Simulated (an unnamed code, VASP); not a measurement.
# Cs2SnBr6: VASP beside the unnamed code

Aim: how closely do two programs agree when they are given the same cell, functional and k mesh? The cell is taken from a series of runs on this material, whose earlier steps may have relaxed, scaled, displaced or heated it; both programs get it as it stands.

Calculated with the unnamed code; plane waves, with VASP 6.6.1 beside it; LDA.

### 1. Starting point

It takes space group Fm-3m (No. 225, cubic). Conventional cell: a = 10.827 Å, b = 10.827 Å, c = 10.827 Å, α = 90.00°, β = 90.00°, γ = 90.00°. Nearest to Cs lie 12 Br at 3.83 Å. Sn has 6 Br at 2.61 Å nearest. Br has 1 Sn at 2.61 Å and 4 Cs at 3.83 Å nearest. Farther neighbours and most contacts between anions are not listed.

As a file:

```xyz
9
Lattice="0.0000 5.4132 5.4132 5.4132 0.0000 5.4132 5.4132 5.4132 0.0000" Properties=species:S:1:pos:R:3 pbc="T T T"
Cs    8.1199    8.1199    8.1199
Cs    2.7066    2.7066    2.7066
Sn    0.0000    0.0000    0.0000
Br    5.4132    5.4132    2.6144
Br    5.4132    5.4132    8.2121
Br    2.6144    5.4132    5.4132
Br    5.4132    2.6144    5.4132
Br    8.2121    5.4132    5.4132
Br    5.4132    8.2121    5.4132
```

### 2. VASP: G0W0 gap, LDA

Quasiparticle shifts depend on high empty states and on the cores, so they are the hardest test of two PAW sets.

Lines of VASP's logs that name or quote its potential files are left out.

The run reads the wave functions of an earlier VASP run, which isn't shown here.

Input file INCAR:

```
SYSTEM = Cs2SnBr6
PREC = Accurate
ENCUT = 300
ISMEAR = 0
SIGMA = 0.01
LREAL = .FALSE.
GGA = CA
NBANDS = 477
ALGO = EVGW0
NELMGW = 1
ENCUTGW = 72
NOMEGA = 64
PRECFOCK = Fast
NBANDSGW = 45
LWAVE = .FALSE.
LCHARG = .FALSE.
```

Input file POSCAR:

```
Cs2SnBr6
1.0
    0.0000000000      5.4132500000      5.4132500000
    5.4132500000      0.0000000000      5.4132500000
    5.4132500000      5.4132500000      0.0000000000
Cs Sn Br
2 1 6
Direct
    0.7500000000      0.7500000000      0.7500000000
    0.2500000000      0.2500000000      0.2500000000
    0.0000000000      0.0000000000      0.0000000000
    0.2414846498      0.2414846498      0.7585153502
    0.7585153502      0.7585153502      0.2414846498
    0.7585153502      0.2414846498      0.2414846498
    0.2414846498      0.7585153502      0.2414846498
    0.2414846498      0.7585153502      0.7585153502
    0.7585153502      0.2414846498      0.7585153502
```

Input file KPOINTS:

```
Automatic mesh
0
Gamma
2 2 2
0 0 0
```

The projector-augmented-wave data sets are Cs_sv_GW, Sn_d_GW and Br_GW (LDA family, release 64).

Launch:

```sh
> export OMP_NUM_THREADS=3
> mpirun -np 1 vasp_std
```

Numbers of over 12 decimals in the logs are rounded to 6 here.

Output:

```text
[banner, memory and clock lines left out]
running    1 mpi-ranks, on    1 nodes
 distrk:  each k-point on    1 cores,    1 groups
 distr:  one band on    1 cores,    1 groups
 Offloading initialized ...    1 GPUs detected
 POSCAR found type information on POSCAR CsSnBr
 POSCAR found :  3 types and       9 ions
|                                                                             |
|           W    W    AA    RRRRR   N    N  II  N    N   GGGG   !!!           |
|           W    W   A  A   R    R  NN   N  II  NN   N  G    G  !!!           |
|           W    W  A    A  R    R  N N  N  II  N N  N  G       !!!           |
|           W WW W  AAAAAA  RRRRR   N  N N  II  N  N N  G  GGG   !            |
|           WW  WW  A    A  R   R   N   NN  II  N   NN  G    G                |
|           W    W  A    A  R    R  N    N  II  N    N   GGGG   !!!           |
|                                                                             |
|     The default for ENCUTGWSOFT is different in this version of VASP.       |
|     please manually set ENCUTGWSOFT =72 in the INCAR file.                  |
|                                                                             |

 LDA part: xc-table for (Slater(with rela. corr.)+CA(PZ))
 , standard interpolation
 found WAVECAR, reading the header
 POSCAR, INCAR and KPOINTS ok, starting setup
 FFT: planning ... GRIDC
 FFT: planning ... GRID_SOFT
 FFT: planning ... GRID
 reading WAVECAR
 the WAVECAR file was read successfully
 initial charge from wavefunction

 The Fermi energy was updated, please check that it is located mid-gap
 values below the HOMO (VB) or above the LUMO (CB) will cause erroneous energies
 E-fermi :   0.9312

 calculate exact exchange contribution
 the WAVEDER file was read successfully
energies w=
    0.000    0.000    0.544    0.000    1.087    0.000    1.628    0.000
    2.165    0.000    2.698    0.000    3.225    0.000    3.746    0.000
    4.261    0.000    4.769    0.000    5.269    0.000    5.763    0.000
    6.250    0.000    6.731    0.000    7.205    0.000    7.674    0.000
    8.139    0.000    8.598    0.000    9.055    0.000    9.509    0.000
    9.961    0.000   10.412    0.000   10.863    0.000   11.316    0.000
   11.771    0.000   12.230    0.000   12.693    0.000   13.163    0.000
   13.640    0.000   14.126    0.000   14.622    0.000   15.132    0.000
   15.655    0.000   16.196    0.000   16.756    0.000   17.338    0.000
   17.944    0.000   18.580    0.000   19.248    0.000   19.953    0.000
   20.700    0.000   21.496    0.000   22.347    0.000   23.263    0.000
   24.253    0.000   25.329    0.000   26.507    0.000   27.803    0.000
   29.240    0.000   30.844    0.000   32.651    0.000   34.705    0.000
   37.062    0.000   39.799    0.000   43.017    0.000   46.859    0.000
   51.524    0.000   57.311    0.000   64.675    0.000   74.353    0.000
   87.626    0.000  106.919    0.000  137.469    0.000  193.041    0.000
 responsefunction array rank=     459
 LDA part: xc-table for (Slater(with rela. corr.)+CA(PZ))
 , standard interpolation

 allocating  64 responsefunctions rank=   459
 shmem allocating  64 responsefunctions rank=   459
 response function shared by NCSHMEM nodes    1
 Doing            64  frequencies on each core in blocks of            64
NQ=   1    0.0000    0.0000    0.0000,
|.........|.........|.........|.........|.........|.........|.........|.........
 performed        389000 updates of chi_q(r,r)
 total number of BLAS operations        656.09 Gflops
NQ=   2    0.5000    0.0000    0.0000,
|.........|.........|.........|.........|.........|.........|.........|.........
 performed        992000 updates of chi_q(r,r)
 total number of BLAS operations       1566.11 Gflops
NQ=   3    0.5000    0.5000    0.0000,
|.........|.........|.........|.........|.........|.........|.........|.........
 performed       1552000 updates of chi_q(r,r)
 total number of BLAS operations       2450.84 Gflops
 resolving degeneracies of screened two electron integrals

 calculate QP shifts <psi_nk| G(iteration)W_0 |psi_nk>: iteration 1
 entering main loop
```

Hardware: 1 × NVIDIA H100 80GB HBM3 (shared with other runs) with 1 MPI rank × 3 threads of AMD EPYC 7R13 (Zen 3), shared host.

Parts of OUTCAR (step 2):

```text
ion  position               nearest neighbor table
   1  0.750  0.750  0.750-
   2  0.250  0.250  0.250-
   3  0.000  0.000  0.000-   4 2.61   5 2.61   6 2.61   7 2.61   8 2.61   9 2.61
   4  0.241  0.241  0.759-   3 2.61
   5  0.759  0.759  0.241-   3 2.61
   6  0.759  0.241  0.241-   3 2.61
   7  0.241  0.759  0.241-   3 2.61
   8  0.241  0.759  0.759-   3 2.61
   9  0.759  0.241  0.759-   3 2.61

  LATTYP: Found a face centered cubic cell.
 ALAT       =    10.8265000000

 Subroutine GETGRP returns: Found 48 space group operations
 (whereof 48 operations were pure point group operations)

The static configuration has the point symmetry O_h .

 Found      3 irreducible k-points:

   k-points           NKPTS =      3   k-points in BZ     NKDIM =      8   number of bands    NBANDS=    477

   dimension x,y,z NGX =    48 NGY =   48 NGZ =   48
   dimension x,y,z NGXF=    96 NGYF=   96 NGZF=   96

   ENCUT  =  300.0 eV  22.05 Ry    4.70 a.u.  10.81 10.81 10.81*2*pi/ulx,y,z

   NELECT =      74.0000    total number of electrons

  energy-cutoff  :      300.00
  volume of cell :      317.25
      direct lattice vectors                 reciprocal lattice vectors
     0.000000000  5.413250000  5.413250000    -0.092365954  0.092365954  0.092365954
     5.413250000  0.000000000  5.413250000     0.092365954 -0.092365954  0.092365954
     5.413250000  5.413250000  0.000000000     0.092365954  0.092365954 -0.092365954

 k-points in reciprocal lattice and weights: Automatic mesh
   0.00000000  0.00000000  0.00000000       0.125
   0.50000000  0.00000000  0.00000000       0.500
   0.50000000  0.50000000  0.00000000       0.375

 E-fermi :   0.9312

 QP shifts <psi_nk| G(iteration)W_0 |psi_nk>: iteration 1
 for sc-GW calculations column KS-energies equals QP-energies in previous step
 and V_xc(KS)=  KS-energies - (<T + V_ion + V_H > + <T+V_H+V_ion>^1  + <V_x>^1)
 k-point   1 :       0.0000    0.0000    0.0000
  band No.  KS-energies  QP-energies   sigma(KS)   V_xc(KS)     V^pw_x(r,r')   Z            occupation Imag(sigma)
    ...
     34      -0.0847      -0.9008     -14.1587     -13.0775     -16.5708       0.7548       2.0000       0.0876
     35       0.3260      -0.5360     -14.3055     -13.1656     -16.7830       0.7562       2.0000       0.0856
     36       0.3260      -0.5360     -14.3055     -13.1656     -16.7830       0.7562       2.0000       0.0856
     37       0.3260      -0.5360     -14.3055     -13.1656     -16.7830       0.7562       2.0000       0.0856
     38       1.5364       2.5640     -10.2724     -11.5849      -7.7889       0.7829       0.0000      -0.0399
     39       5.0950       6.0151      -6.6712      -7.8118      -3.2703       0.8066       0.0000      -0.0688
     40       5.3449       6.4484      -8.5502      -9.9439      -5.1139       0.7918       0.0000      -0.0747
     41       5.3449       6.4484      -8.5502      -9.9439      -5.1139       0.7918       0.0000      -0.0747
    ...

 k-point   2 :       0.5000    0.0000    0.0000
  band No.  KS-energies  QP-energies   sigma(KS)   V_xc(KS)     V^pw_x(r,r')   Z            occupation Imag(sigma)
    ...
     34      -0.1296      -0.9654     -14.0531     -12.9426     -16.4882       0.7527       2.0000       0.0892
     35       0.0317      -0.8680     -14.0720     -12.8769     -16.5845       0.7528       2.0000       0.0883
     36       0.0711      -0.7468     -14.1578     -13.0751     -16.5443       0.7554       2.0000       0.0854
     37       0.0711      -0.7468     -14.1578     -13.0751     -16.5443       0.7554       2.0000       0.0854
     38       2.4952       3.6721     -11.1583     -12.6721      -8.5746       0.7775       0.0000      -0.0419
     39       5.0056       6.0522      -8.5318      -9.8564      -5.0992       0.7901       0.0000      -0.0748
     40       6.4009       7.3960      -7.0077      -8.2484      -3.5282       0.8020       0.0000      -0.0748
     41       6.6038       7.8588      -9.3762     -10.9912      -5.7469       0.7771       0.0000      -0.0902
    ...

 k-point   3 :       0.5000    0.5000    0.0000
  band No.  KS-energies  QP-energies   sigma(KS)   V_xc(KS)     V^pw_x(r,r')   Z            occupation Imag(sigma)
    ...
     34      -0.3484      -0.9549     -14.1493     -13.3422     -16.2058       0.7515       2.0000       0.0804
     35      -0.3423      -1.1962     -13.8801     -12.7392     -16.3401       0.7485       2.0000       0.0923
     36      -0.3423      -1.1962     -13.8801     -12.7392     -16.3401       0.7485       2.0000       0.0923
     37       0.3019      -0.5591     -14.2602     -13.1210     -16.7268       0.7558       2.0000       0.0860
     38       2.7748       3.9943     -11.4528     -13.0299      -8.8421       0.7733       0.0000      -0.0440
     39       6.1831       7.4237      -9.5121     -11.1043      -5.8542       0.7792       0.0000      -0.0905
     40       6.1831       7.4237      -9.5121     -11.1043      -5.8542       0.7792       0.0000      -0.0905
     41       6.5032       7.6551      -8.4623      -9.9340      -4.8243       0.7827       0.0000      -0.0921
    ...
```

[end of part 1 of 2]

[Lines on the potential files, build, host, timing and source positions are cut from VASP's logs without a mark.]

[Logs are printed without paths, hosts, clocks, repeated set-up lines and the standing remarks that a program may print on its own settings, such as how far it seeks lower states.]

[Hosts, paths, dates, database ids (printed as entryN), source tags and the programs' standing remarks are cut or masked in the printed files.]

[VASP runs that did not converge can be left out without a line of their own.]
